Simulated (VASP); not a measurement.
# MgSn2Au2 (I4/mmm) in VASP: single point with r2SCAN

Aim: the single point of MgSn2Au2 with r2SCAN.

Program: VASP 6.6.1. These are calculated values, not measurements. Logs are shortened: lines on timing, memory, paths and dates and some standing lists are left out, and cuts for length are marked.

## (1) The cell of the first run

It takes space group I4/mmm (No. 139, tetragonal). Conventional cell: a = 4.460 Å, b = 4.460 Å, c = 10.369 Å, α = 90.00°, β = 90.00°, γ = 90.00°. Within 4.5 Å of Mg (site symmetry 4/mmm) lie 10 Sn at 3.38 to 3.96 Å and 8 Au at 3.42 Å and 4 Mg at 4.46 Å. Within 3.2 Å of Sn (site symmetry 4mm) lie 1 Sn at 2.44 Å and 4 Au at 2.62 Å. Within 3.5 Å of Au (site symmetry -4m2) lie 4 Sn at 2.62 Å and 4 Au at 3.15 Å and 4 Mg at 3.42 Å.

## (2) Single point, r2SCAN

File POSCAR:

```
MgSn2Au2
1.0
   -2.2302012917      2.2302012917      5.1847248092
    2.2302012917     -2.2302012917      5.1847248092
    2.2302012917      2.2302012917     -5.1847248092
Mg Sn Au
1 2 2
Direct
    0.0000000000      0.0000000000      0.0000000000
    0.3822587619      0.3822587619      0.0000000000
    0.6177412381      0.6177412381      0.0000000000
    0.7500000000      0.2500000000      0.5000000000
    0.2500000000      0.7500000000      0.5000000000
```

File INCAR.step1:

```
  PREC = Accurate
  ENCUT = 520
  ISMEAR = 0
  SIGMA = 0.1
  LREAL = False
  LASPH = True
  NELM = 60
  NBANDS = 34
  GGA = PE
  ALGO = Normal
  EDIFF = 1E-4
  LWAVE = True
  LCHARG = False
```

File INCAR.step2:

```
  PREC = Accurate
  ENCUT = 520
  EDIFF = 1E-6
  ISMEAR = 0
  SIGMA = 0.1
  LREAL = False
  LASPH = True
  NELM = 60
  ALGO = Normal
  ISIF = 2
  LWAVE = False
  LCHARG = False
  METAGGA = R2SCAN
  LMIXTAU = True
  NBANDS = 34
  ISTART = 1
```

File KPOINTS:

```
regular mesh
0
Gamma
  6 6 6
```

Potentials or basis: VASP PAW PBE potentials, release 64 (Mg, Sn_d, Au).

Started as:

```sh
cat potpaw_PBE.64/Mg/POTCAR potpaw_PBE.64/Sn_d/POTCAR potpaw_PBE.64/Au/POTCAR > POTCAR
cp INCAR.step1 INCAR
mpirun -np 1 vasp_std > vasp.out
cp INCAR.step2 INCAR
mpirun -np 1 vasp_std > vasp.out
```

OUTCAR:

```text
PREC = Accurate
   ENCUT = 520
   EDIFF = 1E-6
   ISMEAR = 0
   LREAL = False
   LASPH = True
   NELM = 60
   ISIF = 2
   METAGGA = R2SCAN
   ISTART = 1

 ion  position               nearest neighbor table
   1  0.000  0.000  0.000-   3 3.38   3 3.38   3 3.38   2 3.38   2 3.38   2 3.38   3 3.38   2 3.38
                             4 3.42   5 3.42   5 3.42   4 3.42   4 3.42   4 3.42   5 3.42   5 3.42
   2  0.382  0.382  0.000-   3 2.44   4 2.62   5 2.62   5 2.62   4 2.62   1 3.38   1 3.38   1 3.38
                             1 3.38
   3  0.618  0.618  0.000-   2 2.44   4 2.62   5 2.62   4 2.62   5 2.62   1 3.38   1 3.38   1 3.38
                             1 3.38
   4  0.750  0.250  0.500-   2 2.62   3 2.62   2 2.62   3 2.62   5 3.15   5 3.15   5 3.15   5 3.15
                             1 3.42   1 3.42   1 3.42   1 3.42
   5  0.250  0.750  0.500-   2 2.62   3 2.62   2 2.62   3 2.62   4 3.15   4 3.15   4 3.15   4 3.15
                             1 3.42   1 3.42   1 3.42   1 3.42

  LATTYP: Found a body centered tetragonal cell.
 ALAT       =     4.4604025834
 C/A-ratio  =     2.3247788567

  Lattice vectors:

 A1 = (  -2.2302012917,   2.2302012917,   5.1847248092)
 A2 = (   2.2302012917,  -2.2302012917,   5.1847248092)
 A3 = (   2.2302012917,   2.2302012917,  -5.1847248092)

Analysis of symmetry for initial positions (statically):
=====================================================================
 Subroutine PRICEL returns:
 Original cell was already a primitive cell.

 Routine SETGRP: Setting up the symmetry group for a
 body centered tetragonal supercell.

 Subroutine GETGRP returns: Found 16 space group operations
 (whereof 16 operations were pure point group operations)
 out of a pool of 16 trial point group operations.

The static configuration has the point symmetry D_4h.

Analysis of symmetry for dynamics (positions and initial velocities):
=====================================================================
 Subroutine PRICEL returns:
 Original cell was already a primitive cell.

 Routine SETGRP: Setting up the symmetry group for a
 body centered tetragonal supercell.

 Subroutine GETGRP returns: Found 16 space group operations
 (whereof 16 operations were pure point group operations)
 out of a pool of 16 trial point group operations.

The dynamic configuration has the point symmetry D_4h.

 Subroutine INISYM returns: Found 16 space group operations
 (whereof 16 operations are pure point group operations),
 and found     1 'primitive' translations

----------------------------------------------------------------------------------------

                                     Primitive cell

  volume of cell :     103.1511

  direct lattice vectors                    reciprocal lattice vectors
    -2.230201292  2.230201292  5.184724809     0.000000000  0.224195010  0.096437134
     2.230201292 -2.230201292  5.184724809     0.224195010  0.000000000  0.096437134
     2.230201292  2.230201292 -5.184724809     0.224195010  0.224195010  0.000000000

  length of vectors
     6.068687416  6.068687416  6.068687416     0.244056393  0.244056393  0.317059623

  position of ions in fractional coordinates (direct lattice)
     0.000000000  0.000000000  0.000000000
     0.382258762  0.382258762  0.000000000
     0.617741238  0.617741238  0.000000000
     0.750000000  0.250000000  0.500000000
     0.250000000  0.750000000  0.500000000

  ion indices of the primitive-cell ions
   primitive index   ion index
                 1           1
                 2           2
                 3           3
                 4           4
                 5           5

----------------------------------------------------------------------------------------

 KPOINTS: regular mesh

Automatic generation of k-mesh.
 Grid dimensions read from file:
 generate k-points for:    6    6    6

 Generating k-lattice:

  Cartesian coordinates                     Fractional coordinates (reciprocal lattice)
     0.000000000  0.037365835  0.016072856     0.166666667 -0.000000000  0.000000000
     0.037365835  0.000000000  0.016072856    -0.000000000  0.166666667  0.000000000
     0.037365835  0.037365835  0.000000000     0.000000000  0.000000000  0.166666667

  Length of vectors
     0.040676066  0.040676066  0.052843271

  Shift w.r.t. Gamma in fractional coordinates (k-lattice)
     0.000000000  0.000000000  0.000000000

 Subroutine IBZKPT returns following result:
 ===========================================

 Found     30 irreducible k-points:

 Following reciprocal coordinates:
            Coordinates               Weight
  0.000000  0.000000  0.000000      1.000000
  0.166667  0.000000  0.000000      8.000000
  0.333333  0.000000  0.000000      8.000000
  0.500000 -0.000000  0.000000      4.000000
  0.166667  0.166667  0.000000      8.000000
  0.333333  0.166667  0.000000     16.000000
[... 16 lines left out ...]
 -0.333333 -0.333333  0.166667      8.000000
 -0.166667 -0.333333  0.166667      8.000000
 [... further k-points ...]
   k-points           NKPTS =     30   k-points in BZ     NKDIM =     30   number of bands    NBANDS=     34
   number of dos      NEDOS =    301   number of ions     NIONS =      5
   total plane-waves  NPLWV = 110592
   dimension x,y,z NGX =    48 NGY =   48 NGZ =   48
   dimension x,y,z NGXF=    96 NGYF=   96 NGZF=   96
   ions per type =               1   2   2
   NGX,Y,Z   is equivalent  to a cutoff of  13.15, 13.15, 13.15 a.u.
   NGXF,Y,Z  is equivalent  to a cutoff of  26.30, 26.30, 26.30 a.u.
 SYSTEM =  unknown system
   PREC   = accura    normal or accurate (medium, high low for compatibility)
   ISTART =      1    job   : 0-new  1-cont  2-samecut
   ICHARG =      0    charge: 1-file 2-atom 10-const
   ISPIN  =      1    spin polarized calculation?
   LNONCOLLINEAR =      F non collinear calculations
   LSORBIT =      F    spin-orbit coupling
   LASPH  =      T    aspherical Exc in radial PAW
   ENCUT  =  520.0 eV  38.22 Ry    6.18 a.u.  11.28 11.28 11.28*2*pi/ulx,y,z
   NELM   =     60;   NELMIN=  2; NELMDL=  0     # of ELM steps
   EDIFF  = 0.1E-05   stopping-criterion for ELM
   LREAL  =      F    real-space projection
   EDIFFG = 0.1E-04   stopping-criterion for IOM
   NSW    =      0    number of steps for IOM
   IBRION =     -1    ionic relax: 0-MD 1-quasi-New 2-CG
   NFREE  =      0    steps in history (QN), initial steepest desc. (CG)
   ISIF   =      2    stress and relaxation
   ISYM   =      2    0-nonsym 1-usesym 2-fastsym
   POTIM  = 0.5000    time-step for ionic-motion
   TEBEG  =    0.0;   TEEND  =   0.0 temperature during run
   PSTRESS=    0.0 pullay stress
   NELECT =      52.0000    total number of electrons
   NUPDOWN=      -1.0000    fix difference up-down
   EMIN   =  10.00;   EMAX   =-10.00  energy-range for DOS
   EFERMI =   0.00;   METHOD = LEGACY
   ISMEAR =     0;   SIGMA  =   0.10  broadening in eV -4-tet -1-fermi 0-gaus
   EFERMI_NEDOS =   21; number of points for ismear=-14 and -15
   IALGO  =     38    algorithm
   IMIX   =      4    mixing-type and parameters
     AMIX     =   0.40;   BMIX     =  1.00
     AMIX_MAG =   1.60;   BMIX_MAG =  1.00
  volume/ion in A,a.u.               =      20.63       139.22
  Fermi-wavevector in a.u.,A,eV,Ry     =   1.302921  2.462163 23.097284  1.697602
  Thomas-Fermi vector in A             =   2.433957
   LORBIT       =      0    0 simple, 1 ext, 2 COOP (PROOUT), +10 PAW based schemes
   METAGGA = R2SCAN    functional components
   LHFCALC =     F    Hartree Fock is set to
   AEXX    =    0.0000 exact exchange contribution
   IVDW    =     0    specifies the selected vdW correction
   LEPSILON=     F    determine dielectric tensor
   LRPA    =     F    only Hartree local field effects (RPA)
 non-spin polarized calculation
 Gauss-broadening in eV      SIGMA  =   0.10
  energy-cutoff  :      520.00
  volume of cell :      103.15
 maximum number of plane-waves:      2807
 NGX is ok and might be reduce to    48
   NGX = 23   NGY = 23   NGZ = 23

 number of electron      52.0000002 magnetization

 Free energy of the ion-electron system (eV)
  ---------------------------------------------------
  ext. energy  EPLUGINS =         0.00000000
  ---------------------------------------------------
  free energy    TOTEN  =      -153.54242038 eV

  energy without entropy =     -153.53805816  energy(sigma->0) =     -153.54023927

 E-fermi :   8.6791     XC(G=0): -11.8240

 val. band max:        8.6412821712   @ k =  -0.3333   0.3333   0.0000
 cond. band min:       8.7363741135   @ k =   0.5000   0.5000   0.5000
 fundamental gap:      0.0950919423
 Fermi energy:         8.6791308646

 k-point     1 :       0.0000    0.0000    0.0000
  band No.  band energies     occupation
      1     -14.5249      2.00000
      2     -14.1523      2.00000
      3     -14.1523      2.00000
      4     -13.9196      2.00000
      5     -13.8747      2.00000
      6     -13.8703      2.00000
[... 26 lines left out ...]
     33      14.1838      0.00000
     34      16.8912      0.00000

 k-point     2 :       0.1667    0.0000    0.0000
  band No.  band energies     occupation
      1     -14.5248      2.00000
      2     -14.1572      2.00000
      3     -14.1535      2.00000
      4     -13.9198      2.00000
      5     -13.8712      2.00000
      6     -13.8686      2.00000
[... 26 lines left out ...]
     33      13.5634      0.00000
     34      16.2620      0.00000

 k-point     3 :       0.3333    0.0000    0.0000
  band No.  band energies     occupation
      1     -14.5244      2.00000
      2     -14.1669      2.00000
      3     -14.1559      2.00000
      4     -13.9198      2.00000
      5     -13.8648      2.00000
      6     -13.8644      2.00000
[... 26 lines left out ...]
     33      15.1966      0.00000
     34      15.7902      0.00000

 k-point     4 :       0.5000   -0.0000    0.0000
  band No.  band energies     occupation
      1     -14.5241      2.00000
      2     -14.1718      2.00000
      3     -14.1570      2.00000
      4     -13.9197      2.00000
      5     -13.8627      2.00000
      6     -13.8611      2.00000
[... 26 lines left out ...]
     33      13.6691      0.00000
     34      14.3590      0.00000

 k-point     5 :       0.1667    0.1667    0.0000
  band No.  band energies     occupation
      1     -14.5248      2.00000
      2     -14.1602      2.00000
      3     -14.1575      2.00000
      4     -13.9210      2.00000
      5     -13.8666      2.00000
      6     -13.8659      2.00000
[... 621 lines left out ...]
 k-point    22 :      -0.1667    0.5000    0.1667
  band No.  band energies     occupation
      1     -14.5250      2.00000
      2     -14.1687      2.00000
      3     -14.1577      2.00000
      4     -13.9237      2.00000
      5     -13.8605      2.00000
      6     -13.8600      2.00000
[... 26 lines left out ...]
     33      14.3021      0.00000
     34      14.4924      0.00000

 k-point    23 :      -0.3333   -0.3333    0.1667
  band No.  band energies     occupation
      1     -14.5257      2.00000
      2     -14.1628      2.00000
      3     -14.1604      2.00000
      4     -13.9268      2.00000
      5     -13.8608      2.00000
      6     -13.8587      2.00000
[... 26 lines left out ...]
     33      14.2770      0.00000
     34      15.1016      0.00000

 k-point    24 :      -0.1667   -0.3333    0.1667
  band No.  band energies     occupation
      1     -14.5257      2.00000
      2     -14.1600      2.00000
      3     -14.1563      2.00000
      4     -13.9262      2.00000
      5     -13.8649      2.00000
      6     -13.8622      2.00000
[... 26 lines left out ...]
     33      13.7278      0.00000
     34      14.9939      0.00000

 [... further k-points ...]
[... 5 lines left out ...]
  --------------------------------------------------------------------------------------
  -------------------------------------------------------------------------------------
  Total        8.8082977      8.8082977     15.4941682      0.0000000      0.0000000      0.0000000
  in kB      136.8134329    136.8134329    240.6606147      0.0000000      0.0000000      0.0000000
  external PRESSURE =     171.4291602 kB  Pullay stress =       0.0000000 kB

 VOLUME and BASIS-vectors are now :
 -----------------------------------------------------------------------------
  energy-cutoff  :      520.00
  volume of cell :      103.15
      direct lattice vectors                 reciprocal lattice vectors
    -2.230201292  2.230201292  5.184724809     0.000000000  0.224195010  0.096437134
     2.230201292 -2.230201292  5.184724809     0.224195010  0.000000000  0.096437134
     2.230201292  2.230201292 -5.184724809     0.224195010  0.224195010  0.000000000

 POSITION                                       TOTAL-FORCE (eV/Angst)
 -----------------------------------------------------------------------------------
      0.00000      0.00000      0.00000         0.000000      0.000000      0.000000
      0.00000      0.00000      3.96381        -0.000000     -0.000000     -1.782169
      0.00000      0.00000      6.40564        -0.000000     -0.000000      1.782169
      0.00000      2.23020      2.59236         0.000000      0.000000     -0.000000
      2.23020      0.00000      2.59236         0.000000      0.000000      0.000000
 -----------------------------------------------------------------------------------
    total drift:                                0.000000     -0.000000      0.000000

  FREE ENERGIE OF THE ION-ELECTRON SYSTEM (eV)
  ---------------------------------------------------
  free  energy   TOTEN  =      -153.5424203789 eV

  energy  without entropy=     -153.5380581618  energy(sigma->0) =     -153.54023927
```

It took 9.9 min on 1 thread of Intel Xeon 8481C, shared host; peak memory 0.42 GiB.

Results:

```
Free energy            : -153.5424 eV
Pressure               : 17.1 GPa
Largest force          : 1.782 eV/Å
Band gap on the k mesh : zero (bands 26 and 27 overlap by 3.26 eV)
```

Forces on the atoms (eV/Å):
```
Mg   0.000  0.000  0.000
Sn   0.000  0.000 -1.782
Sn   0.000  0.000  1.782
Au   0.000  0.000  0.000
Au   0.000  0.000  0.000
```

Caveat: the stress differs along the axes, from 14 to 24 GPa; the PAW data sets were made with another functional, which shifts forces and pressure a little; spin-orbit coupling is left out, which moves the levels of the heavy elements.

The gap in the log of VASP goes by the Fermi energy; the results here count the filled bands.